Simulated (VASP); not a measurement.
# SnSe: the band gap up a ladder of functionals, part 2 of 7

Which functional reproduces the measured band gap of SnSe, and what does it cost? LASPH is on for some levels and off for others; the table marks which. The start is a cell from a database of measured crystal structures.

VASP 6.6.1, plane waves and PAW; the level of theory is named at each step.

Still holding for the runs below: Spin-orbit coupling is off here; with elements this heavy it splits and shifts levels by tenths of an eV or more.

So far, least gap on mesh and path (eV): step 2 (bands, level LDA, k 2×4×3) 0.478.

The database entry behind the starting cell differs from later determinations by our own check (a about 1 % short), so it need not match the best structure at ambient conditions.

### 3. Bands with PBEsol, k 2×4×3

This step: PBEsol; plane waves and PAW (Sn_d, Se) (VASP 6.6.1).

PBEsol restores the gradient expansion of exchange and is tuned for the cells of solids.

Input file INCAR:

```
SYSTEM = SnSe
PREC = Accurate
ENCUT = 400
EDIFF = 1E-06
NELM = 100
ISMEAR = 0
SIGMA = 0.02
LREAL = .FALSE.
ALGO = Normal
GGA = PS
NBANDS = 61
LORBIT = 11
LWAVE = .FALSE.
LCHARG = .FALSE.
KPAR = 2
NCORE = 4
```

Input file POSCAR:

```
SnSe
1.0
   11.3700000000      0.0000000000      0.0000000000
    0.0000000000      4.1860000000      0.0000000000
    0.0000000000      0.0000000000      4.4390000000
Sn Se
4 4
Direct
    0.1187000000      0.2500000000      0.0988000000
    0.3813000000      0.7500000000      0.5988000000
    0.6187000000      0.2500000000      0.4012000000
    0.8813000000      0.7500000000      0.9012000000
    0.8555000000      0.2500000000      0.4828000000
    0.6445000000      0.7500000000      0.9828000000
    0.3555000000      0.2500000000      0.0172000000
    0.1445000000      0.7500000000      0.5172000000
```

Input file KPOINTS:

```
Automatic mesh
0
Gamma
2 4 3
0 0 0
```

Input file KPOINTS_OPT:

```
Line mode
12
Line-mode
Reciprocal
  0.00000000   0.00000000   0.00000000 GAMMA
  0.00000000   0.50000000   0.00000000 X

  0.00000000   0.50000000   0.00000000 X
  0.00000000   0.50000000   0.50000000 S

  0.00000000   0.50000000   0.50000000 S
  0.00000000   0.00000000   0.50000000 Y

  0.00000000   0.00000000   0.50000000 Y
  0.00000000   0.00000000   0.00000000 GAMMA

  0.00000000   0.00000000   0.00000000 GAMMA
  0.50000000   0.00000000   0.00000000 Z

  0.50000000   0.00000000   0.00000000 Z
  0.50000000   0.50000000   0.00000000 U

  0.50000000   0.50000000   0.00000000 U
  0.50000000   0.50000000   0.50000000 R

  0.50000000   0.50000000   0.50000000 R
  0.50000000   0.00000000   0.50000000 T

  0.50000000   0.00000000   0.50000000 T
  0.50000000   0.00000000   0.00000000 Z

  0.00000000   0.00000000   0.50000000 Y
  0.50000000   0.00000000   0.50000000 T

  0.50000000   0.50000000   0.00000000 U
  0.00000000   0.50000000   0.00000000 X

  0.00000000   0.50000000   0.50000000 S
  0.50000000   0.50000000   0.50000000 R
```

PAW data sets: Sn_d and Se (PBE family, release 64).

Command:

```console
$ mpirun -np 8 vasp_std
```

Numbers of over 12 decimals in the logs are rounded to 6 here.

The log of the run:

```text
[banner, memory and clock lines left out]
running    8 mpi-ranks, on    1 nodes
 distrk:  each k-point on    4 cores,    2 groups
 distr:  one band on    4 cores,    1 groups

 POSCAR found type information on POSCAR SnSe
 POSCAR found :  2 types and       8 ions
 [... a notice as in an earlier step ...]

 LDA part: xc-table for (Slater+PW92), standard interpolation
 POSCAR, INCAR and KPOINTS ok, starting setup
 FFT: planning ... GRIDC
 FFT: planning ... GRID_SOFT
 FFT: planning ... GRID
 WAVECAR not read
 entering main loop
       N       E                     dE             d eps       ncg     rms          rms(c)
DAV:   1     0.786152592950E+03    0.78615E+03   -0.30365E+04  1607   0.144E+03
DAV:   2     0.103969827344E+03   -0.68218E+03   -0.64270E+03  1464   0.454E+02
DAV:   3    -0.278119617880E+02   -0.13178E+03   -0.12576E+03  1681   0.162E+02
DAV:   4    -0.364088805817E+02   -0.85969E+01   -0.84951E+01  1712   0.441E+01
DAV:   5    -0.366221063182E+02   -0.21323E+00   -0.21307E+00  1691   0.766E+00    0.653E+00
DAV:   6    -0.359416160256E+02    0.68049E+00   -0.67813E-01  1970   0.490E+00    0.399E+00
DAV:   7    -0.359171586324E+02    0.24457E-01   -0.45984E-01  2000   0.226E+00    0.139E+00
DAV:   8    -0.359096497200E+02    0.75089E-02   -0.41587E-02  1916   0.124E+00    0.348E-01
DAV:   9    -0.359095536927E+02    0.96027E-04   -0.52726E-03  1707   0.445E-01    0.107E-01
DAV:  10    -0.359095249912E+02    0.28702E-04   -0.61490E-04  1873   0.131E-01    0.504E-02
DAV:  11    -0.359095579186E+02   -0.32927E-04   -0.18867E-04  2011   0.666E-02    0.267E-02
DAV:  12    -0.359095421171E+02    0.15802E-04   -0.30925E-05  1892   0.307E-02    0.782E-03
DAV:  13    -0.359095423798E+02   -0.26275E-06   -0.61391E-06  1416   0.750E-03
   1 F= -.35909542E+02 E0= -.35909542E+02  d E =-.725970E-11
 Start KPOINTS_OPT (optional k-point list driver)
k-point batch [1-12\144]
       N       E                     dE             ncg
DAV:   1     0.235326151740E+04   -0.75775E+04     1628
DAV:   2    -0.580818370827E+04   -0.81614E+04     1464
DAV:   3    -0.737690278825E+04   -0.15687E+04     1615
DAV:   4    -0.748145330975E+04   -0.10455E+03     1736
DAV:   5    -0.748414947072E+04   -0.26962E+01     1704
DAV:   6    -0.748424695622E+04   -0.97486E-01     1986
DAV:   7    -0.748424964538E+04   -0.26892E-02     2048
DAV:   8    -0.748424967502E+04   -0.29639E-04     1989
DAV:   9    -0.748424967574E+04   -0.71949E-06     1176
[...]
k-point batch [133-144\144]
       N       E                     dE             ncg
DAV:   1     0.217606751758E+04   -0.25285E+05     1593
DAV:   2    -0.616156764831E+04   -0.83376E+04     1480
DAV:   3    -0.769772401199E+04   -0.15362E+04     1798
DAV:   4    -0.778654860125E+04   -0.88825E+02     1752
DAV:   5    -0.778870496460E+04   -0.21564E+01     1712
DAV:   6    -0.778878847359E+04   -0.83509E-01     2031
DAV:   7    -0.778879074714E+04   -0.22735E-02     1960
DAV:   8    -0.778879077879E+04   -0.31652E-04     2050
DAV:   9    -0.778879077959E+04   -0.79902E-06     1152
```

It took 46 s on 8 MPI ranks of Intel Xeon 6975P-C (Granite Rapids), shared host; peak memory 1.5 GiB; 6.1 min of CPU time.

From OUTCAR (step 3):

```text
 Found     12 irreducible k-points:

   NELECT =      80.0000    total number of electrons

 E-fermi :   5.5167

 k-point     1 :       0.0000    0.0000    0.0000
  band No.  band energies     occupation
    ...
     36       3.6475      2.00000
     37       3.8691      2.00000
     38       4.3094      2.00000
     39       4.7263      2.00000
     40       4.8954      2.00000
     41       6.1141      0.00000
     42       8.2207      0.00000
     43       8.3404      0.00000
     44       8.3745      0.00000
     45       8.6379      0.00000
    ...

 k-point     2 :       0.5000    0.0000    0.0000
  band No.  band energies     occupation
    ...
     36       3.3336      2.00000
     37       3.5677      2.00000
     38       3.5677      2.00000
     39       4.8613      2.00000
     40       4.8613      2.00000
     41       7.9258      0.00000
     42       7.9258      0.00000
     43       8.1549      0.00000
     44       8.1549      0.00000
     45       9.0614      0.00000
    ...

  Total        2.3453142     -1.8056320     -1.8888746      0.0000000     -0.0000000      0.0000000
  in kB       17.7855290    -13.6928861    -14.3241504      0.0000000     -0.0000000      0.0000000
  external PRESSURE =      -3.4105025 kB  Pullay stress =       0.0000000 kB

 POSITION                                       TOTAL-FORCE (eV/Angst)
 -----------------------------------------------------------------------------------
      1.34962      1.04650      0.43857        -0.148137      0.000000      0.045345
      4.33538      3.13950      2.65807         0.148137     -0.000000      0.045345
      7.03462      1.04650      1.78093        -0.148137      0.000000     -0.045345
     10.02038      3.13950      4.00043         0.148137      0.000000     -0.045345
      9.72703      1.04650      2.14315         0.291826     -0.000000      0.058119
      7.32797      3.13950      4.36265        -0.291826      0.000000      0.058119
      4.04203      1.04650      0.07635         0.291826      0.000000     -0.058119
      1.64297      3.13950      2.29585        -0.291826      0.000000     -0.058119
 -----------------------------------------------------------------------------------
    total drift:                                0.000000      0.000000     -0.000000

  FREE ENERGIE OF THE ION-ELECTRON SYSTEM (eV)
  ---------------------------------------------------
  free  energy   TOTEN  =       -35.9095423798 eV

  energy  without entropy=      -35.9095423798  energy(sigma->0) =      -35.90954238

 total charge
# of ion       s       p       d       tot
------------------------------------------
    1        1.335   0.761   9.999  12.095
    2        1.335   0.761   9.999  12.095
    3        1.335   0.761   9.999  12.095
    4        1.335   0.761   9.999  12.095
    5        1.476   2.311   0.026   3.813
    6        1.476   2.311   0.026   3.813
    7        1.476   2.311   0.026   3.813
    8        1.476   2.311   0.026   3.813
--------------------------------------------------
tot         11.243  12.290  40.099  63.631

[... 9 parts as in an earlier step ...]

[... 5 further parts left out ...]
```

The PAW data sets were made with PBE, which is usual practice but a small mismatch for other functionals.

This step gave:

```yaml
free_energy_toten: -35.91 eV
fermi_energy: 5.517 eV
pressure: -0.3411 GPa
least_gap_on_mesh_and_path: 0.4875 eV
least_direct_gap_on_mesh_and_path: 0.6235 eV
```

Electronic bands along the path, in eV, zero at the valence-band top; v1 is the highest filled band, c1 the lowest empty one:

```
          point     v4     v3     v2     v1    c1    c2    c3    c4
              Γ  -1.56  -1.12  -0.70  -0.53  0.68  2.79  2.91  2.94
0.45 of the way  -1.53  -0.80  -0.70  -0.38  1.06  1.12  2.39  2.60
              X  -1.01  -1.01  -0.81  -0.81  0.94  0.94  1.39  1.39
0.55 of the way  -2.10  -2.10  -0.98  -0.98  1.46  1.46  3.07  3.07
              S  -2.32  -2.32  -1.47  -1.47  2.72  2.72  3.04  3.04
0.55 of the way  -1.34  -1.34  -0.81  -0.81  1.35  1.35  2.65  2.65
              Y  -0.88  -0.88  -0.33  -0.33  1.17  1.17  1.51  1.51
0.55 of the way  -1.25  -1.18  -0.56  -0.38  0.97  1.46  2.18  2.26
              Γ  -1.56  -1.12  -0.70  -0.53  0.68  2.79  2.91  2.94
0.55 of the way  -1.81  -1.66  -0.65  -0.53  1.62  2.56  2.67  3.13
              Z  -1.86  -1.86  -0.57  -0.57  2.50  2.50  2.72  2.72
0.55 of the way  -1.59  -1.59  -0.47  -0.47  1.38  1.38  2.25  2.25
              U  -1.06  -1.06  -1.06  -1.06  1.43  1.43  1.43  1.43
0.45 of the way  -1.45  -1.45  -1.45  -1.45  2.23  2.23  2.23  2.23
              R  -1.51  -1.51  -1.51  -1.51  2.46  2.46  2.46  2.46
0.45 of the way  -1.77  -1.77  -1.24  -1.24  2.38  2.38  3.14  3.14
              T  -0.58  -0.58  -0.31  -0.31  1.15  1.15  1.58  1.58
0.55 of the way  -1.34  -1.34  -0.64  -0.64  1.98  1.98  2.53  2.53
              Z  -1.86  -1.86  -0.57  -0.57  2.50  2.50  2.72  2.72
      jump to Y  -0.88  -0.88  -0.33  -0.33  1.17  1.17  1.51  1.51
0.55 of the way  -0.67  -0.67  -0.29  -0.29  1.08  1.08  1.55  1.55
              T  -0.58  -0.58  -0.31  -0.31  1.15  1.15  1.58  1.58
      jump to U  -1.06  -1.06  -1.06  -1.06  1.43  1.43  1.43  1.43
0.45 of the way  -1.11  -1.11  -0.91  -0.91  1.14  1.14  1.52  1.52
              X  -1.01  -1.01  -0.81  -0.81  0.94  0.94  1.39  1.39
      jump to S  -2.32  -2.32  -1.47  -1.47  2.72  2.72  3.04  3.04
```

Of the projections kept (Sn, Se), the largest for each band there; the rest of the weight can lie on other orbitals:

```
point       v4       v3       v2       v1       c1       c2       c3       c4
    Γ  Se 0.83  Se 0.57  Se 0.74  Se 0.70  Sn 0.87  Sn 0.70  Sn 0.61  Sn 0.58
    X  Se 0.55  Se 0.55  Sn 0.50  Sn 0.50  Sn 0.69  Sn 0.69  Sn 0.60  Sn 0.60
    S  Se 0.56  Se 0.56  Se 0.67  Se 0.67  Sn 0.63  Sn 0.63  Se 0.53  Se 0.53
    Y  Sn 0.51  Sn 0.51  Sn 0.53  Sn 0.53  Sn 0.69  Sn 0.69  Sn 0.82  Sn 0.82
    Γ  Se 0.83  Se 0.57  Se 0.74  Se 0.70  Sn 0.87  Sn 0.70  Sn 0.61  Sn 0.58
    Z  Se 0.80  Se 0.80  Se 0.74  Se 0.74  Sn 0.62  Sn 0.62  Sn 0.67  Sn 0.67
```

Force by atom:

```
atom  x (eV/Å)  y (eV/Å)  z (eV/Å)   size
 Sn1    -0.148     0.000     0.045  0.155
 Sn2     0.148     0.000     0.045  0.155
 Sn3    -0.148     0.000    -0.045  0.155
 Sn4     0.148     0.000    -0.045  0.155
 Se5     0.292     0.000     0.058  0.298
 Se6    -0.292     0.000     0.058  0.298
 Se7     0.292     0.000    -0.058  0.298
 Se8    -0.292     0.000    -0.058  0.298
```

The gap is 0.49 eV, indirect. Against LDA that is +0.01 eV; the cost is about the same.

### 4. Bands with PBE, k 2×4×3

This step: PBE; plane waves and PAW (Sn_d, Se) (VASP 6.6.1).

PBE, the usual starting point, adds the gradient of the density.

Changes to INCAR since step 3:

```diff
@@ -9,3 +9,3 @@
 ALGO = Normal
-GGA = PS
+GGA = PE
 NBANDS = 61
```

POSCAR is that of step 3.

KPOINTS is that of step 3.

KPOINTS_OPT is that of step 3.

Command:

```console
$ mpirun -np 8 vasp_std
```

The log of the run:

```text
[banner, memory and clock lines left out]
running    8 mpi-ranks, on    1 nodes
[...]
LDA part: xc-table for (Slater+PW92), standard interpolation
 POSCAR, INCAR and KPOINTS ok, starting setup
[...]
entering main loop
       N       E                     dE             d eps       ncg     rms          rms(c)
DAV:   1     0.791342811313E+03    0.79134E+03   -0.30425E+04  1607   0.144E+03
DAV:   2     0.107151860629E+03   -0.68419E+03   -0.64438E+03  1464   0.456E+02
DAV:   3    -0.248024112465E+02   -0.13195E+03   -0.12592E+03  1668   0.162E+02
DAV:   4    -0.333093331758E+02   -0.85069E+01   -0.84086E+01  1728   0.440E+01
[...]
DAV:  11    -0.327789768848E+02   -0.64190E-04   -0.18653E-04  2006   0.681E-02    0.250E-02
DAV:  12    -0.327789643763E+02    0.12509E-04   -0.23242E-05  1682   0.228E-02    0.832E-03
DAV:  13    -0.327789643519E+02    0.24313E-07   -0.57166E-06  1443   0.734E-03
   1 F= -.32778964E+02 E0= -.32778964E+02  d E =-.147129E-40
 Start KPOINTS_OPT (optional k-point list driver)
k-point batch [1-12\144]
       N       E                     dE             ncg
DAV:   1     0.246106445902E+04   -0.74697E+04     1633
DAV:   2    -0.572156292815E+04   -0.81826E+04     1472
DAV:   3    -0.729058090468E+04   -0.15690E+04     1610
DAV:   4    -0.739385038715E+04   -0.10327E+03     1744
DAV:   5    -0.739646410823E+04   -0.26137E+01     1704
DAV:   6    -0.739656002842E+04   -0.95920E-01     1954
DAV:   7    -0.739656315937E+04   -0.31309E-02     2016
DAV:   8    -0.739656319179E+04   -0.32415E-04     1999
DAV:   9    -0.739656319260E+04   -0.81292E-06     1152
[...]
k-point batch [133-144\144]
       N       E                     dE             ncg
DAV:   1     0.228871064182E+04   -0.25173E+05     1593
DAV:   2    -0.606891211853E+04   -0.83576E+04     1472
DAV:   3    -0.760684299165E+04   -0.15379E+04     1785
DAV:   4    -0.769575363298E+04   -0.88911E+02     1768
DAV:   5    -0.769787586753E+04   -0.21222E+01     1688
DAV:   6    -0.769795848155E+04   -0.82614E-01     2047
DAV:   7    -0.769796049862E+04   -0.20171E-02     1992
DAV:   8    -0.769796052681E+04   -0.28190E-04     2066
DAV:   9    -0.769796052750E+04   -0.68674E-06     1120
```

Run time: 47 s. Hardware: 8 MPI ranks; peak memory 1.5 GiB.

From OUTCAR (step 4):

```text
  Total        6.3006782      2.1162570      2.0192919      0.0000000      0.0000000      0.0000000
  in kB       47.7807593     16.0484892     15.3131610      0.0000000      0.0000000      0.0000000
  external PRESSURE =      26.3808032 kB  Pullay stress =       0.0000000 kB

 POSITION                                       TOTAL-FORCE (eV/Angst)
 -----------------------------------------------------------------------------------
      1.34962      1.04650      0.43857        -0.219588      0.000000     -0.003920
      4.33538      3.13950      2.65807         0.219588      0.000000     -0.003920
      7.03462      1.04650      1.78093        -0.219588     -0.000000      0.003920
     10.02038      3.13950      4.00043         0.219588      0.000000      0.003920
      9.72703      1.04650      2.14315         0.332213     -0.000000      0.015912
      7.32797      3.13950      4.36265        -0.332213      0.000000      0.015912
      4.04203      1.04650      0.07635         0.332213     -0.000000     -0.015912
      1.64297      3.13950      2.29585        -0.332213      0.000000     -0.015912
 -----------------------------------------------------------------------------------
    total drift:                                0.000000      0.000000     -0.000000

  FREE ENERGIE OF THE ION-ELECTRON SYSTEM (eV)
  ---------------------------------------------------
  free  energy   TOTEN  =       -32.7789643519 eV

  energy  without entropy=      -32.7789643519  energy(sigma->0) =      -32.77896435

[... 2 parts as in an earlier step ...]

[... 1 further part left out ...]
[key lines of the parts left out:]
E-fermi :   5.7588
```

At this level the cell is under a pressure of 2.6 GPa, so at these settings it is away from equilibrium.

Electronic bands along the path, in eV, zero at the valence-band top; v1 is the highest filled band, c1 the lowest empty one:

```
          point     v4     v3     v2     v1    c1    c2    c3    c4
              Γ  -1.57  -1.11  -0.70  -0.53  0.74  2.84  2.99  3.02
0.45 of the way  -1.53  -0.79  -0.70  -0.37  1.12  1.17  2.43  2.64
              X  -0.99  -0.99  -0.80  -0.80  1.01  1.01  1.44  1.44
0.55 of the way  -2.09  -2.09  -0.98  -0.98  1.50  1.50  3.10  3.10
              S  -2.30  -2.30  -1.46  -1.46  2.76  2.76  3.07  3.07
0.55 of the way  -1.34  -1.34  -0.80  -0.80  1.40  1.40  2.69  2.69
              Y  -0.84  -0.84  -0.31  -0.31  1.22  1.22  1.55  1.55
0.55 of the way  -1.24  -1.17  -0.56  -0.37  1.03  1.51  2.21  2.31
              Γ  -1.57  -1.11  -0.70  -0.53  0.74  2.84  2.99  3.02
0.55 of the way  -1.79  -1.67  -0.65  -0.53  1.66  2.64  2.75  3.17
              Z  -1.87  -1.87  -0.57  -0.57  2.57  2.57  2.77  2.77
0.55 of the way  -1.58  -1.58  -0.46  -0.46  1.43  1.43  2.30  2.30
              U  -1.04  -1.04  -1.04  -1.04  1.47  1.47  1.47  1.47
0.45 of the way  -1.44  -1.44  -1.44  -1.44  2.27  2.27  2.27  2.27
              R  -1.51  -1.51  -1.51  -1.51  2.52  2.52  2.52  2.52
0.45 of the way  -1.76  -1.76  -1.23  -1.23  2.42  2.42  3.18  3.18
              T  -0.56  -0.56  -0.29  -0.29  1.20  1.20  1.61  1.61
0.55 of the way  -1.32  -1.32  -0.64  -0.64  2.03  2.03  2.56  2.56
              Z  -1.87  -1.87  -0.57  -0.57  2.57  2.57  2.77  2.77
      jump to Y  -0.84  -0.84  -0.31  -0.31  1.22  1.22  1.55  1.55
0.55 of the way  -0.65  -0.65  -0.27  -0.27  1.14  1.14  1.58  1.58
              T  -0.56  -0.56  -0.29  -0.29  1.20  1.20  1.61  1.61
      jump to U  -1.04  -1.04  -1.04  -1.04  1.47  1.47  1.47  1.47
0.45 of the way  -1.09  -1.09  -0.90  -0.90  1.19  1.19  1.57  1.57
              X  -0.99  -0.99  -0.80  -0.80  1.01  1.01  1.44  1.44
      jump to S  -2.30  -2.30  -1.46  -1.46  2.76  2.76  3.07  3.07
```

Of the projections kept (Sn, Se), the largest for each band there; the rest of the weight can lie on other orbitals:

```
point       v4       v3       v2       v1       c1       c2       c3       c4
    Γ  Se 0.84  Se 0.57  Se 0.74  Se 0.70  Sn 0.86  Sn 0.70  Sn 0.62  Sn 0.58
    X  Se 0.53  Se 0.53  Sn 0.50  Sn 0.50  Sn 0.69  Sn 0.69  Sn 0.60  Sn 0.60
    S  Se 0.56  Se 0.56  Se 0.67  Se 0.67  Sn 0.63  Sn 0.63  Se 0.52  Se 0.52
    Y  Sn 0.51  Sn 0.51  Sn 0.53  Sn 0.53  Sn 0.70  Sn 0.70  Sn 0.83  Sn 0.83
    Γ  Se 0.84  Se 0.57  Se 0.74  Se 0.70  Sn 0.86  Sn 0.70  Sn 0.62  Sn 0.58
    Z  Se 0.81  Se 0.81  Se 0.74  Se 0.74  Sn 0.62  Sn 0.62  Sn 0.68  Sn 0.68
```

The gap is 0.55 eV, indirect. Against LDA that is +0.07 eV; the cost is about the same.

[end of part 2 of 7]

[Lines on the potential files, build, host, timing and source positions are cut from VASP's logs without a mark.]

[Logs are printed without paths, hosts, clocks, repeated set-up lines and the standing remarks that a program may print on its own settings, such as how far it seeks lower states.]

[Hosts, paths, dates, database ids (printed as entryN), source tags and the programs' standing remarks are cut or masked in the printed files.]

[A measured line is paired with the nearest computed mode of its activity, which favours agreement.]

[In band tables of VASP the shares of atoms and orbitals are scaled to a sum of 1 inside the atoms' spheres.]
